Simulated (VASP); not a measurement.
## CuH2PbSO6 (Linarite): pressure against volume scale, fitted and tested on a withheld row

System: CuH2PbSO6 (Linarite), 2 Cu, 4 H, 2 Pb, 2 S and 12 O in the cell, space group P2_1/m. From the study “CuH2PbSO6 (Linarite): structure and properties in VASP”.

Method: rev-vdW-DF2, no spin polarisation; plane waves and PAW (Cu, H, Pb_d, S, O) (VASP 6.6.1). Settings shared by all rows: PAW release PBE 64, 5×4×2 k-mesh, ENCUT 520 eV, ISMEAR 0, SIGMA 0.05 eV. Spin-orbit coupling is left out, and with elements this heavy it would split and shift bands near the Fermi level. The k-sampling is coarse for a metal, so the Fermi level, pressures and the shape of the cell carry errors. A metal found without U or exact exchange in such a compound may be an artefact of the functional and of the small cell. Magnetism was not tested. No search among competing phases was made, and a listed structure need not be the one stable at ambient conditions. All values are for a static lattice at zero temperature.

Results; the value marked ? is withheld:

| volume scale | pressure (GPa) |
| --- | --- |
| 0.94 | 9.26 |
| 0.96 | 5.84 |
| 0.98 | 2.75 |
| 1 | 0.01 |
| 1.02 | -2.45 |
| 1.04 | ? |
| 1.06 | -6.66 |

**Question.** Fit the rows given and predict the pressure at volume scale = 1.04.

**Law.** The bulk modulus is B = −dP/d ln V, and it changes with volume, so the pressure is fitted as a parabola in u = ln(V/1). In symbols, P = c0 + c1 u + c2 u², with pressure in GPa.

**Fit.** Least squares on 6 rows gives c0 = 0.0053873, c1 = -131.242 and c2 = 292.478.

| volume scale | u | computed | fit | computed − fit |
| --- | --- | --- | --- | --- |
| 0.94 | -0.061875 | 9.26 | 9.246 | 0.014 |
| 0.96 | -0.040822 | 5.84 | 5.850 | -0.010 |
| 0.98 | -0.020203 | 2.75 | 2.776 | -0.026 |
| 1 | 0 | 0.01 | 0.005 | 0.005 |
| 1.02 | 0.019803 | -2.45 | -2.479 | 0.029 |
| 1.06 | 0.058269 | -6.66 | -6.649 | -0.011 |

At V = 1, where u = 0, the slope gives B = −dP/d ln V = 131 GPa. The fit crosses zero pressure at u = 4.1e-5, V = 1.

Shape and fractional positions are held, so this modulus can lie above that of a cell free to relax.

**Prediction.** At volume scale = 1.04, u = 0.039221, so the law predicts -4.692 GPa. The computed value is -4.67 GPa, 0.022 above the prediction (0.5 % of it). The row lies between fitted rows, so this is an interpolation. The miss is about equal to the rms residual of the fit, 0.018.

Measured cost of this study's runs, whether or not they are used above (VASP, SCF, rev-vdW-DF2, CuH2PbSO6, 22 atoms, k-mesh 5×4×2, cutoff 520 eV): 7 runs, 2.1 to 2.8 min each, on 8 MPI ranks of Intel Xeon 6975P-C (Granite Rapids), shared host.

[Hosts, paths, dates, database ids (printed as entryN), source tags and the programs' standing remarks are cut or masked in the printed files.]

[A measured line is paired with the nearest computed mode of its activity, which favours agreement.]

[In band tables of VASP the shares of atoms and orbitals are scaled to a sum of 1 inside the atoms' spheres.]
